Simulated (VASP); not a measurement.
# Tl2Au (I4/mcm) in VASP: further runs, part 2 of 2

VASP 6.6.1. The steps go on from the part before.

## (3) Single point, r2SCAN

Contents of POSCAR:

```
Tl2Au
1.0
   -3.6300000000      3.6300000000      2.8000000000
    3.6300000000     -3.6300000000      2.8000000000
    3.6300000000      3.6300000000     -2.8000000000
Tl Au
4 2
Direct
    0.1600000000      0.6600000000      0.8200000000
    0.3400000000      0.1600000000      0.5000000000
    0.6600000000      0.8400000000      0.5000000000
    0.8400000000      0.3400000000      0.1800000000
    0.7500000000      0.7500000000      0.0000000000
    0.2500000000      0.2500000000      0.0000000000
```

Contents of INCAR.step1:

```
ALGO     = Normal         # electronic algorithm
EDIFF    = 1E-5           # SCF threshold, eV
ENCUT    = 550            # plane-wave cutoff, eV
GGA      = PE             # functional
GGA_COMPAT= F            
ISMEAR   = -1             # smearing method
LASPH    = T              # aspherical terms in the spheres
LCHARG   = F              # write CHGCAR
LREAL    = F              # projectors in reciprocal space
LWAVE    = T              # write WAVECAR
NBANDS   = 46             # bands
NELM     = 120            # most SCF steps
PREC     = Accurate       # precision mode
SIGMA    = 0.1            # smearing width, eV
```

Contents of INCAR.step2:

```
ALGO     = Normal         # electronic algorithm
EDIFF    = 1E-6           # SCF threshold, eV
ENCUT    = 550            # plane-wave cutoff, eV
GGA_COMPAT= F            
ISIF     = 2              # what is computed and relaxed
ISMEAR   = -1             # smearing method
ISTART   = 1            
LASPH    = T              # aspherical terms in the spheres
LCHARG   = F              # write CHGCAR
LMIXTAU  = T            
LREAL    = F              # projectors in reciprocal space
LWAVE    = F              # write WAVECAR
METAGGA  = R2SCAN         # meta-GGA
NBANDS   = 46             # bands
NELM     = 120            # most SCF steps
PREC     = Accurate       # precision mode
SIGMA    = 0.1            # smearing width, eV
```

Contents of KPOINTS:

```
k-points
0
Gamma
  3 3 3
```

Potentials or basis: VASP PAW PBE potentials, release 64 (Tl_d, Au).

Launch:

```bash
$ cat potpaw_PBE.64/Tl_d/POTCAR potpaw_PBE.64/Au/POTCAR > POTCAR
$ cp INCAR.step1 INCAR
$ mpirun -np 1 vasp_std > vasp.out
$ cp INCAR.step2 INCAR
$ mpirun -np 1 vasp_std > vasp.out
```

OUTCAR:

```text
EDIFF = 1E-6
   ENCUT = 550
   ISIF = 2
   ISMEAR = -1
   ISTART = 1
   LASPH = T
   LREAL = F
   METAGGA = R2SCAN
   NELM = 120
   PREC = Accurate

 ion  position               nearest neighbor table
   1  0.160  0.660  0.820-   5 3.07   6 3.07   5 3.07   6 3.07   4 3.29   4 3.35   4 3.35   2 3.64
                             3 3.64   2 3.64   3 3.64   2 3.86   3 3.86   2 3.86   3 3.86
   2  0.340  0.160  0.500-   5 3.07   6 3.07   6 3.07   5 3.07   3 3.29   3 3.35   3 3.35   1 3.64
                             4 3.64   1 3.64   4 3.64   1 3.86   4 3.86   1 3.86   4 3.86
   3  0.660  0.840  0.500-   6 3.07   5 3.07   5 3.07   6 3.07   2 3.29   2 3.35   2 3.35   1 3.64
                             4 3.64   1 3.64   4 3.64   1 3.86   4 3.86   1 3.86   4 3.86
[... 490 lines left out ...]
  in kB       21.3918757     21.3918757     30.7397483      0.0000000     -0.0000000     -0.0000000
  external PRESSURE =      24.5078333 kB  Pullay stress =       0.0000000 kB

 VOLUME and BASIS-vectors are now :
 -----------------------------------------------------------------------------
  energy-cutoff  :      550.00
  volume of cell :      147.58
      direct lattice vectors                 reciprocal lattice vectors
    -3.630000000  3.630000000  2.800000000     0.000000000  0.137741047  0.178571429
     3.630000000 -3.630000000  2.800000000     0.137741047  0.000000000  0.178571429
     3.630000000  3.630000000 -2.800000000     0.137741047  0.137741047  0.000000000

 POSITION                                       TOTAL-FORCE (eV/Angst)
 -----------------------------------------------------------------------------------
      4.79160      1.16160     -0.00000        -0.070621     -0.070621     -0.000000
      1.16160      2.46840      0.00000        -0.070621      0.070621     -0.000000
      2.46840      1.16160      2.80000         0.070621     -0.070621     -0.000000
     -1.16160      2.46840      2.80000         0.070621      0.070621      0.000000
      0.00000      0.00000      4.20000         0.000000     -0.000000     -0.000000
      0.00000      0.00000      1.40000         0.000000      0.000000     -0.000000
 -----------------------------------------------------------------------------------
    total drift:                                0.000000      0.000000     -0.000000

  FREE ENERGIE OF THE ION-ELECTRON SYSTEM (eV)
  ---------------------------------------------------
  free  energy   TOTEN  =      -314.0136021196 eV

  energy  without entropy=     -313.9391937001  energy(sigma->0) =     -313.97639791
```

Run time: 97 s. Hardware: 1 thread of Intel Xeon 6975P-C (Granite Rapids), shared host; peak memory 0.36 GiB.

What came out:

```
Free energy            : -314.0136 eV
Pressure               : 2.5 GPa
Largest force          : 0.100 eV/Å
Band gap on the k mesh : zero (bands 37 and 38 overlap by 0.87 eV)
```

Forces on the atoms (eV/Å):
```
Tl  -0.071 -0.071  0.000
Tl  -0.071  0.071  0.000
Tl   0.071 -0.071  0.000
Tl   0.071  0.071  0.000
Au   0.000  0.000  0.000
Au   0.000  0.000  0.000
```

Caveat: the k points lie up to 0.47 Å⁻¹ apart, too coarse for converged energies and pressures of a metal; the PAW data sets were made with another functional, which shifts forces and pressure a little; spin-orbit coupling is left out, which moves the levels of the heavy elements.

## (4) Single point, r2SCAN

POSCAR is that of step 3.

Contents of INCAR.step1:

```
SYSTEM = Tl2Au
  PREC = Accurate
  ENCUT = 550
  ISMEAR = -1
  SIGMA = 0.1
  LREAL = .False.
  LASPH = .True.
  NELM = 120
  NBANDS = 46
  GGA = PE
  ALGO = Normal
  EDIFF = 1E-5
  LWAVE = .True.
  LCHARG = .False.
  GGA_COMPAT = .False.
```

Contents of INCAR.step2:

```
SYSTEM = Tl2Au
  PREC = Accurate
  ENCUT = 550
  EDIFF = 1E-6
  ISMEAR = -1
  SIGMA = 0.1
  LREAL = .False.
  LASPH = .True.
  NELM = 120
  ALGO = Normal
  ISIF = 2
  LWAVE = .False.
  LCHARG = .False.
  METAGGA = R2SCAN
  LMIXTAU = .True.
  NBANDS = 46
  ISTART = 1
  GGA_COMPAT = .False.
```

Contents of KPOINTS:

```
Automatic mesh
0
Gamma
  4 4 4
  0 0 0
```

Launch:

```bash
$ cat potpaw_PBE.64/Tl_d/POTCAR potpaw_PBE.64/Au/POTCAR > POTCAR
$ cp INCAR.step1 INCAR
$ mpirun -np 1 vasp_std > vasp.out
$ cp INCAR.step2 INCAR
$ mpirun -np 1 vasp_std > vasp.out
```

Wall time 3.8 min (1 thread of Intel Xeon 6975P-C (Granite Rapids), shared host); peak memory 0.39 GiB.

Results (log left out):

- Free energy: -313.9618 eV
- Pressure: 2.8 GPa
- Largest force: 0.203 eV/Å
- Band gap on the k mesh: zero (bands 37 and 38 overlap by 1.71 eV)

Forces in eV/Å, atoms in the order of the input:
```
Tl  -0.143 -0.143  0.000
Tl  -0.143  0.143  0.000
Tl   0.143 -0.143  0.000
Tl   0.143  0.143  0.000
Au   0.000  0.000  0.000
Au   0.000  0.000  0.000
```

Stress tensor (GPa, compression positive):
```
2.85 0.00 0.00
0.00 2.85 0.00
0.00 0.00 2.66
```

Levels at points of the mesh, in eV from the Fermi level:
```
           k point  band 34  band 35  band 36  band 37  band 38  band 39  band 40  band 41
(0.00, 0.00, 0.00)    -3.04    -1.91    -0.42    -0.07    -0.07     0.07     0.07     0.44
(0.50, 0.00, 0.00)    -3.42    -2.70    -2.70     0.19     0.19     2.42     2.42     3.57
(0.50, 0.50, 0.00)    -3.37    -1.38    -0.87    -0.77    -0.32     0.42     0.49     3.76
(0.50, 0.50, 0.50)    -3.46    -3.46    -0.90     1.35     2.61     3.63     3.63     3.94
```

Caveat: the PAW data sets were made with another functional, which shifts forces and pressure a little; spin-orbit coupling is left out, which moves the levels of the heavy elements.

## (5) Single point, r2SCAN

POSCAR is that of step 4.

Contents of INCAR.step1:

```
SYSTEM = Tl2Au
PREC     = Accurate       ! precision mode
ENCUT    = 550            ! plane-wave cutoff, eV
ISMEAR   = -1             ! smearing method
SIGMA    = 0.1            ! smearing width, eV
LREAL    = .False.        ! projectors in reciprocal space
LASPH    = .True.         ! aspherical terms in the spheres
NELM     = 120            ! most SCF steps
NBANDS   = 46             ! bands
GGA      = PE             ! functional
ALGO     = Normal         ! electronic algorithm
EDIFF    = 1E-5           ! SCF threshold, eV
LWAVE    = .True.         ! write WAVECAR
LCHARG   = .False.        ! write CHGCAR
GGA_COMPAT= .False.
```

Contents of INCAR.step2:

```
SYSTEM = Tl2Au
PREC     = Accurate       ! precision mode
ENCUT    = 550            ! plane-wave cutoff, eV
EDIFF    = 1E-6           ! SCF threshold, eV
ISMEAR   = -1             ! smearing method
SIGMA    = 0.1            ! smearing width, eV
LREAL    = .False.        ! projectors in reciprocal space
LASPH    = .True.         ! aspherical terms in the spheres
NELM     = 120            ! most SCF steps
ALGO     = Normal         ! electronic algorithm
ISIF     = 2              ! what is computed and relaxed
LWAVE    = .False.        ! write WAVECAR
LCHARG   = .False.        ! write CHGCAR
METAGGA  = R2SCAN         ! meta-GGA
LMIXTAU  = .True.       
NBANDS   = 46             ! bands
ISTART   = 1            
GGA_COMPAT= .False.
```

Contents of KPOINTS:

```
regular mesh
0
Gamma
  5 5 5
  0 0 0
```

Launch:

```bash
$ cat potpaw_PBE.64/Tl_d/POTCAR potpaw_PBE.64/Au/POTCAR > POTCAR
$ cp INCAR.step1 INCAR
$ mpirun -np 1 vasp_std > vasp.out
$ cp INCAR.step2 INCAR
$ mpirun -np 1 vasp_std > vasp.out
```

Wall time 5 min (1 thread of Intel Xeon 6975P-C (Granite Rapids), shared host); peak memory 0.42 GiB.

It converged, with:

* Free energy: -314.1229 eV
* Pressure: 2.4 GPa
* Largest force: 0.282 eV/Å
* Band gap on the k mesh: zero (bands 37 and 38 overlap by 2.03 eV)

Forces in eV/Å, atoms in the order of the input:
```
Tl  -0.199 -0.199  0.000
Tl  -0.199  0.199  0.000
Tl   0.199 -0.199  0.000
Tl   0.199  0.199  0.000
Au   0.000  0.000  0.000
Au   0.000  0.000  0.000
```

Stress tensor (GPa, compression positive):
```
2.38 0.00 0.00
0.00 2.38 0.00
0.00 0.00 2.50
```

Levels at points of the mesh, in eV from the Fermi level:
```csv
k point,band 33,band 34,band 35,band 36,band 37,band 38,band 39,band 40,band 41,band 42
"(0.00, 0.00, 0.00)",-3.25,-2.89,-1.75,-0.28,0.07,0.07,0.21,0.21,0.59,2.06
```

Caveat: the PAW data sets were made with another functional, which shifts forces and pressure a little; spin-orbit coupling is left out, which moves the levels of the heavy elements.

## (6) Summary

```csv
k mesh,gap on the mesh (eV),pressure (GPa),largest force (eV/Å)
2 × 2 × 2,none,1.2,0.20
3 × 3 × 3,none,2.5,0.10
4 × 4 × 4,none,2.8,0.20
5 × 5 × 5,none,2.4,0.28
```

Alike in all rows: task single point; level r2SCAN; potentials or basis VASP PAW PBE potentials, release 64 (Tl_d, Au); no spin polarisation; cell as given; cutoff (eV) 550; smearing fermi-dirac 0.1 eV.

Caveats: some runs use coarse meshes; the PAW data sets were made with another functional, which shifts forces and pressure a little; spin-orbit coupling is left out, which moves the levels of the heavy elements.

Absolute energies hang on the potentials; compare differences alone.
